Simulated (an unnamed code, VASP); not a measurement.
# W in two plane-wave programs, part 2 of 2

Aim: how closely do two programs agree when they are given the same cell, functional and k mesh? Of the first pair: The structure shown is the start of the unnamed-code relaxation below; VASP solves that cell, so the two are compared at the walk's first step.

VASP 6.6.1 and the unnamed code.

So far. Step 4 (Differences): The forces differ by 60 meV/Å r.m.s., which is 7.7 % of the r.m.s. force of 0.786 eV/Å (both taken over all components). Where the cell holds vacuum, a pressure given here is an average over it and none of the material. Step 6 (unnamed code: relaxation, PBEsol): This is the run of step 2 again, met here at its other cell.

### 7. VASP: single point, PBEsol, relaxed atoms in a fixed cell, pair 2

Level of this step: PBEsol; plane waves and PAW (W) (VASP).

The same cell, functional, mesh and smearing now go to VASP, with its own data sets.

File INCAR:

```
SYSTEM = W
PREC = Accurate
ENCUT = 520
EDIFF = 1E-06
NELM = 120
ISMEAR = -1
SIGMA = 0.05
LREAL = .FALSE.
ALGO = Normal
GGA = PS
NBANDS = 32
LASPH = .TRUE.
LORBIT = 11
LWAVE = .FALSE.
LCHARG = .FALSE.
ISIF = 2
GGA_COMPAT = .FALSE.
KPAR = 2
```

File POSCAR:

```
W
1.0
    3.1646900000      0.0000000000      0.0000000000
    0.0000000000      3.1646900000      0.0000000000
    0.0000000000      0.0000000000     27.0764150000
W
8
Direct
    0.0000000000      0.0000000000      0.6971505597
    0.5000000000      0.5000000000      0.6460425915
    0.0000000000      0.0000000000      0.5864234367
    0.5000000000      0.5000000000      0.5292199870
    0.0000000000      0.0000000000      0.4707800130
    0.5000000000      0.5000000000      0.4135765633
    0.0000000000      0.0000000000      0.3539574085
    0.5000000000      0.5000000000      0.3028494403
```

File KPOINTS:

```
Automatic mesh
0
Gamma
10 10 1
0 0 0
```

The projector-augmented-wave data sets are W (PBE family, release 64).

Started as:

```bash
$ mpirun -np 2 vasp_std
```

Numbers of over 12 decimals in the logs are rounded to 6 here.

Output:

```text
[banner, memory and clock lines left out]
running    2 mpi-ranks, on    1 nodes
[...]
[... a notice as in an earlier step ...]

 LDA part: xc-table for (Slater+PW92), standard interpolation
 POSCAR, INCAR and KPOINTS ok, starting setup
[...]
entering main loop
       N       E                     dE             d eps       ncg     rms          rms(c)
DAV:   1     0.239292981663E+03    0.23929E+03   -0.18672E+04  1344   0.122E+03
DAV:   2    -0.820670810073E+02   -0.32136E+03   -0.29878E+03  1840   0.286E+02
DAV:   3    -0.111113062663E+03   -0.29046E+02   -0.27807E+02  1800   0.780E+01
DAV:   4    -0.113013133480E+03   -0.19001E+01   -0.18135E+01  2192   0.171E+01
[...]
DAV:  29    -0.105627548031E+03   -0.31852E-05   -0.29430E-07  1144   0.424E-03    0.727E-04
DAV:  30    -0.105627549710E+03   -0.16795E-05   -0.25431E-07  1088   0.178E-03    0.132E-03
DAV:  31    -0.105627550219E+03   -0.50824E-06   -0.74729E-08  1080   0.185E-03
   1 F= -.10562755E+03 E0= -.10559793E+03  d E =-.592336E-01
```

Parts of OUTCAR (step 7):

```text
  Total       -7.1126308     -7.1126308     -2.2970569      0.0000000      0.0000000      0.0000000
  in kB      -42.0230275    -42.0230275    -13.5715306      0.0000000      0.0000000      0.0000000
  external PRESSURE =     -32.5391952 kB  Pullay stress =       0.0000000 kB

 POSITION                                       TOTAL-FORCE (eV/Angst)
 -----------------------------------------------------------------------------------
      0.00000      0.00000     18.87634         0.000000     -0.000000     -0.272310
      1.58234      1.58234     17.49252        -0.000000     -0.000000      0.111991
      0.00000      0.00000     15.87824         0.000000     -0.000000     -0.054642
      1.58234      1.58234     14.32938         0.000000     -0.000000      0.027806
      0.00000      0.00000     12.74704         0.000000      0.000000     -0.027806
      1.58234      1.58234     11.19817         0.000000      0.000000      0.054642
      0.00000      0.00000      9.58390         0.000000      0.000000     -0.111991
      1.58234      1.58234      8.20008         0.000000     -0.000000      0.272310
 -----------------------------------------------------------------------------------
    total drift:                                0.000000     -0.000000      0.000000

  FREE ENERGIE OF THE ION-ELECTRON SYSTEM (eV)
  ---------------------------------------------------
  free  energy   TOTEN  =      -105.6275502187 eV

  energy  without entropy=     -105.5683165968  energy(sigma->0) =     -105.59793341

[... 2 parts as in an earlier step ...]

[... 1 further part left out ...]
[key lines of the parts left out:]
E-fermi :   1.3158
```

### 8. Comparison

What differs besides the data sets and the points named for the pairs above, as far as they apply: the data sets hold 112 valence electrons in the unnamed code (on its PAW soft_1 files) and 48 in VASP. Total energies have different zeros and are not compared.

Forces (eV/Å; atoms numbered as in POSCAR):

| atom | unnamed code x, y, z | VASP x, y, z |
| --- | --- | --- |
| W1 | 0.000, 0.000, 0.007 | 0.000, 0.000, -0.272 |
| W2 | 0.000, 0.000, -0.008 | 0.000, 0.000, 0.112 |
| W3 | 0.000, 0.000, 0.000 | 0.000, 0.000, -0.055 |
| W4 | 0.000, 0.000, 0.008 | 0.000, 0.000, 0.028 |
| W5 | 0.000, 0.000, -0.008 | 0.000, 0.000, -0.028 |
| W6 | 0.000, 0.000, 0.000 | 0.000, 0.000, 0.055 |
| W7 | 0.000, 0.000, 0.008 | 0.000, 0.000, -0.112 |
| W8 | 0.000, 0.000, -0.007 | 0.000, 0.000, 0.272 |

The forces differ by 89 meV/Å r.m.s., where the r.m.s. force is 0.004 eV/Å in the unnamed code and 0.087 eV/Å in VASP: the atoms lie near their places of rest in the unnamed code, so a percentage would say little (all taken over all components). Where the cell holds vacuum, a pressure given here is an average over it and none of the material.

### 9. VASP: single point, PBEsol, pair 3

With cell and atoms fixed, the geometry can't cause a difference; cores, projectors, grids and the points listed under the comparison can.

INCAR is that of step 7.

POSCAR is that of step 7.

File KPOINTS:

```
Automatic mesh
0
Gamma
12 12 1
0 0 0
```

Started as:

```bash
$ mpirun -np 2 vasp_std
```

Output:

```text
[... set-up lines as in an earlier step ...]
 entering main loop
       N       E                     dE             d eps       ncg     rms          rms(c)
DAV:   1     0.238665796918E+03    0.23867E+03   -0.18836E+04  1792   0.123E+03
DAV:   2    -0.824277958102E+02   -0.32109E+03   -0.29998E+03  2464   0.286E+02
DAV:   3    -0.111027903386E+03   -0.28600E+02   -0.27320E+02  2344   0.776E+01
DAV:   4    -0.113026901975E+03   -0.19990E+01   -0.19169E+01  2960   0.176E+01
[...]
DAV:  29    -0.105632703047E+03   -0.22616E-05   -0.15178E-07  1576   0.191E-03    0.117E-03
DAV:  30    -0.105632704360E+03   -0.13131E-05   -0.90056E-08  1536   0.946E-04    0.895E-04
DAV:  31    -0.105632704654E+03   -0.29429E-06   -0.34920E-08  1512   0.855E-04
   1 F= -.10563270E+03 E0= -.10560845E+03  d E =-.485060E-01
```

Parts of OUTCAR (step 9):

```text
  Total       -7.2017976     -7.2017976     -2.0816183      0.0000000      0.0000000     -0.0000000
  in kB      -42.5498452    -42.5498452    -12.2986705      0.0000000      0.0000000     -0.0000000
  external PRESSURE =     -32.4661203 kB  Pullay stress =       0.0000000 kB

 POSITION                                       TOTAL-FORCE (eV/Angst)
 -----------------------------------------------------------------------------------
      0.00000      0.00000     18.87634         0.000000      0.000000     -0.214786
      1.58234      1.58234     17.49252         0.000000      0.000000      0.063784
      0.00000      0.00000     15.87824         0.000000     -0.000000     -0.066993
      1.58234      1.58234     14.32938        -0.000000      0.000000      0.051731
      0.00000      0.00000     12.74704         0.000000     -0.000000     -0.051731
      1.58234      1.58234     11.19817         0.000000      0.000000      0.066993
      0.00000      0.00000      9.58390         0.000000      0.000000     -0.063784
      1.58234      1.58234      8.20008        -0.000000     -0.000000      0.214786
 -----------------------------------------------------------------------------------
    total drift:                                0.000000      0.000000      0.000000

  FREE ENERGIE OF THE ION-ELECTRON SYSTEM (eV)
  ---------------------------------------------------
  free  energy   TOTEN  =      -105.6327046545 eV

  energy  without entropy=     -105.5841986916  energy(sigma->0) =     -105.60845167

[... 1 part as in an earlier step ...]

[... 2 further parts left out ...]
[key lines of the parts left out:]
E-fermi :   1.3257
```

### 10. The unnamed code: single point, PBEsol, pair 3

The same cell, functional, mesh and smearing now go to the unnamed code, which takes its cutoff from its data sets.

The cell is taken from a series of runs on this material, whose earlier steps may have relaxed, scaled, displaced or heated it; both programs get it as it stands.

File input.yaml:

```yaml
crystal:
  lattice:
    - [3.16469, 0.0, 0.0]
    - [0.0, 3.16469, 0.0]
    - [0.0, 0.0, 27.076415]
  atoms:
    - { symbol: W, position: [1.0, 1.0, 0.6971505597] }
    - { symbol: W, position: [0.5, 0.5, 0.6460425915] }
    - { symbol: W, position: [1.0, 1.0, 0.5864234367] }
    - { symbol: W, position: [0.5, 0.5, 0.529219987] }
    - { symbol: W, position: [1.0, 1.0, 0.470780013] }
    - { symbol: W, position: [0.5, 0.5, 0.4135765633] }
    - { symbol: W, position: [1.0, 1.0, 0.3539574085] }
    - { symbol: W, position: [0.5, 0.5, 0.3028494403] }
kpoints:
  mp_grid: { grid: [12, 12, 1] }
scf:
  occupations: { method: fermi_dirac, width: 0.05 }
  n_extra_bands: 9
hamiltonian:
  xc: pbesol
  pseudopotentials: { kind: paw, paw: { folder: soft_1 }, xc_functional: pbe }
output:
  forces: true
  write_potential: true
  volumetric_format: []
  dos:
    projected: true
    de: 0.05
    e_range: [-30, 12]
    method: { smearing: { sigma: 0.15, scheme: gaussian } }
  eigenstates:
    kpoints:
      - [0.5, 0.5, 0.0]
      - [0.475, 0.475, 0.0]
      - [0.45, 0.45, 0.0]
      - [0.425, 0.425, 0.0]
      - [0.4, 0.4, 0.0]
      - [0.375, 0.375, 0.0]
      - [0.35, 0.35, 0.0]
      - [0.325, 0.325, 0.0]
      - [0.3, 0.3, 0.0]
      - [0.275, 0.275, 0.0]
      - [0.25, 0.25, 0.0]
      - [0.225, 0.225, 0.0]
      - [0.2, 0.2, 0.0]
      - [0.175, 0.175, 0.0]
      - [0.15, 0.15, 0.0]
      - [0.125, 0.125, 0.0]
      - [0.1, 0.1, 0.0]
      - [0.075, 0.075, 0.0]
      - [0.05, 0.05, 0.0]
      - [0.025, 0.025, 0.0]
      - [0.0, 0.0, 0.0]
      - [0.03571429, 0.0, 0.0]
      - [0.07142857, 0.0, 0.0]
      - [0.10714286, 0.0, 0.0]
      - [0.14285714, 0.0, 0.0]
      - [0.17857143, 0.0, 0.0]
      - [0.21428571, 0.0, 0.0]
      - [0.25, 0.0, 0.0]
      - [0.28571429, 0.0, 0.0]
      - [0.32142857, 0.0, 0.0]
      - [0.35714286, 0.0, 0.0]
      - [0.39285714, 0.0, 0.0]
      - [0.42857143, 0.0, 0.0]
      - [0.46428571, 0.0, 0.0]
      - [0.5, 0.0, 0.0]
      - [0.5, 0.03571429, 0.0]
      - [0.5, 0.07142857, 0.0]
      - [0.5, 0.10714286, 0.0]
      - [0.5, 0.14285714, 0.0]
      - [0.5, 0.17857143, 0.0]
      - [0.5, 0.21428571, 0.0]
      - [0.5, 0.25, 0.0]
      - [0.5, 0.28571429, 0.0]
      - [0.5, 0.32142857, 0.0]
      - [0.5, 0.35714286, 0.0]
      - [0.5, 0.39285714, 0.0]
      - [0.5, 0.42857143, 0.0]
      - [0.5, 0.46428571, 0.0]
    e_range: [-8.0, 4.0]
    unfold:
      supercell_matrix: [[1, 0, 0], [0, 1, 0], [0, 0, 1]]
      layers:
        axis: 3
        edges: [0.155119, 0.383767, 0.419082, 0.580918, 0.616233, 0.84488]
```

Started as:

```bash
$ dft run input.yaml --threads 4 --pin off --max-ram 14336MiB --backend cpu --events-out ev --progress --plain --runs-dir out
```

Output:

```text
[...]
Crystal: 8 atoms, lattice volume = 271.177 Å³
Basis set: ecut = 420 eV, 5355 PW (Γ), exchange–correlation on 48×48×384 points (8 copies of the dense FFT grid, shifted against one another)
Bands: 65, of which v1, the nominal top of the filled ones, is band 56 counted from 1 (55 counted from 0)
Symmetry: 16 space group operations
[...]
k-points: 28 of 144
[...]
--- Band table (eV; the first three rows and the last of 28) ---
  k-point 0: bands = [... 52 lower, 7.4080, 7.8486, 7.8486, 7.9322, 7.9451, 7.9879, 8.1854, 8.4519, ... 5 higher]
  k-point 1: bands = [... 52 lower, 7.6625, 7.7067, 7.7244, 7.8245, 8.1919, 8.2724, 8.3551, 8.5076, ... 5 higher]
  k-point 2: bands = [... 52 lower, 7.5310, 7.5491, 7.5937, 8.2702, 8.4255, 8.4706, 8.6614, 8.9190, ... 5 higher]
  k-point 27: bands = [... 52 lower, 8.0817, 8.0817, 10.0132, 10.0132, 10.1749, 10.1749, 10.3435, 10.3435, ... 5 higher]
[key lines of the parts left out:]
SCF converged after 10 iterations
Free energy (F): -82055.239751 eV
Fermi energy:    8.162274 eV
```

The job ended after 43 s (4 threads of Intel Xeon at 2.50GHz (Skylake/Cascade Lake), shared host; peak memory 1 GiB).

### 11. Comparison

What differs besides the data sets and the points named for the pairs above, as far as they apply: the data sets hold 112 valence electrons in the unnamed code (on its PAW soft_1 files) and 48 in VASP. Total energies have different zeros and are not compared.

Forces (eV/Å; atoms numbered as in POSCAR):

```csv
atom,"unnamed code x, y, z","VASP x, y, z"
W1,"0.000, 0.000, 0.064","0.000, 0.000, -0.215"
W2,"0.000, 0.000, -0.056","0.000, 0.000, 0.064"
W3,"0.000, 0.000, -0.011","0.000, 0.000, -0.067"
W4,"0.000, 0.000, 0.032","0.000, 0.000, 0.052"
W5,"0.000, 0.000, -0.032","0.000, 0.000, -0.052"
W6,"0.000, 0.000, 0.011","0.000, 0.000, 0.067"
W7,"0.000, 0.000, 0.056","0.000, 0.000, -0.064"
W8,"0.000, 0.000, -0.064","0.000, 0.000, 0.215"
```

The forces differ by 89 meV/Å r.m.s., which is 129.2 % of the r.m.s. force of 0.069 eV/Å (both taken over all components). Where the cell holds vacuum, a pressure given here is an average over it and none of the material.

### 12. What came out

| Quantity | Value |
| --- | --- |
| r.m.s. force difference (single point, PBEsol, start cell, pair 1) | 7.7 % of the r.m.s. force |
| r.m.s. force difference (single point, PBEsol, relaxed atoms in a fixed cell, pair 2) | 89 meV/Å |
| r.m.s. force difference (single point, PBEsol, pair 3) | 89 meV/Å |

**Reading.** The r.m.s. force difference is 89 meV/Å (single point, PBEsol, pair 3), beyond the 12 meV/Å picked in this series as the mark of a large difference. The data sets hold unlike numbers of valence electrons (112 in the unnamed code and 48 in VASP), so part of the differences may come from the potentials. Single point, PBEsol, start cell, pair 1, VASP with the data sets W_sv and a cutoff of 400 eV: r.m.s. force difference goes from 60 to 9.6 meV/Å. What causes the difference of the single point, PBEsol, relaxed atoms in a fixed cell, pair 2 pair stays open here. What causes the difference of the single point, PBEsol, pair 3 pair stays open here. Pairs 2 and 3 hold one cell, so they aren't independent. How closely two codes agree says nothing of how well the functional describes the real material.

[Lines on the potential files, build, host, timing and source positions are cut from VASP's logs without a mark.]

[Logs are printed without paths, hosts, clocks, repeated set-up lines and the standing remarks that a program may print on its own settings, such as how far it seeks lower states.]

[Hosts, paths, dates, database ids (printed as entryN), source tags and the programs' standing remarks are cut or masked in the printed files.]

[VASP runs that did not converge can be left out without a line of their own.]
